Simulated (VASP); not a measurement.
Input of a VASP 6.6.1 run:

Contents of INCAR:

```
SYSTEM = MoWSe4
  PREC = Accurate
  ENCUT = 520
  EDIFF = 1E-7
  ISMEAR = 0
  SIGMA = 0.02
  LREAL = .False.
  LASPH = .True.
  NELM = 100
  ALGO = Fast
  ISIF = 2
  LWAVE = .False.
  LCHARG = .False.
  GGA = PE
  NBANDS = 35
```

KPOINTS

```
Automatic mesh
0
Gamma
  9 9 2
  0 0 0
```

File POSCAR:

```
MoWSe4
1.0
    3.3627295550      0.0000000000      0.0000000000
   -1.6813647774      2.9122092207      0.0000000000
    0.0000000000      0.0000000000     22.9573776309
Se Mo W
4 1 1
Direct
    0.0000000000      0.0000000000      0.5246478100
    0.3333333300      0.6666666700      0.0770303800
    0.3333333300      0.6666666700      0.2245993600
    0.0000000000      0.0000000000      0.3774495000
    0.3333333300      0.6666666700      0.4510842100
    0.0000000000      0.0000000000      0.1507937400
```

Potentials or basis: VASP PAW PBE potentials, release 64 (Se, Mo_sv, W_sv).

Command:

```bash
$ cat potpaw_PBE.64/Se/POTCAR potpaw_PBE.64/Mo_sv/POTCAR potpaw_PBE.64/W_sv/POTCAR > POTCAR
$ mpirun -np 1 vasp_std > vasp.out
```

**Question.** Estimate the largest force.

**Answer.** 0.536 eV/Å.

**Question.** Predict the band gap on the k mesh.

**Answer.** 1.17 eV, direct.

Forces on the atoms (eV/Å):
```
Se   0.000  0.000 -0.497
Se   0.000  0.000  0.456
Se   0.000  0.000 -0.488
Se   0.000  0.000  0.536
Mo   0.000  0.000  0.000
W    0.000  0.000 -0.007
```

Caveat: spin-orbit coupling is left out, which moves the levels of the heavy elements.

Run time: the PBE single point behind this (6 atoms in its input) took 6.8 min (wall time) on one MPI rank of Intel Xeon Platinum 8559C (Emerald Rapids). The host was shared with other jobs, which can slow a run.
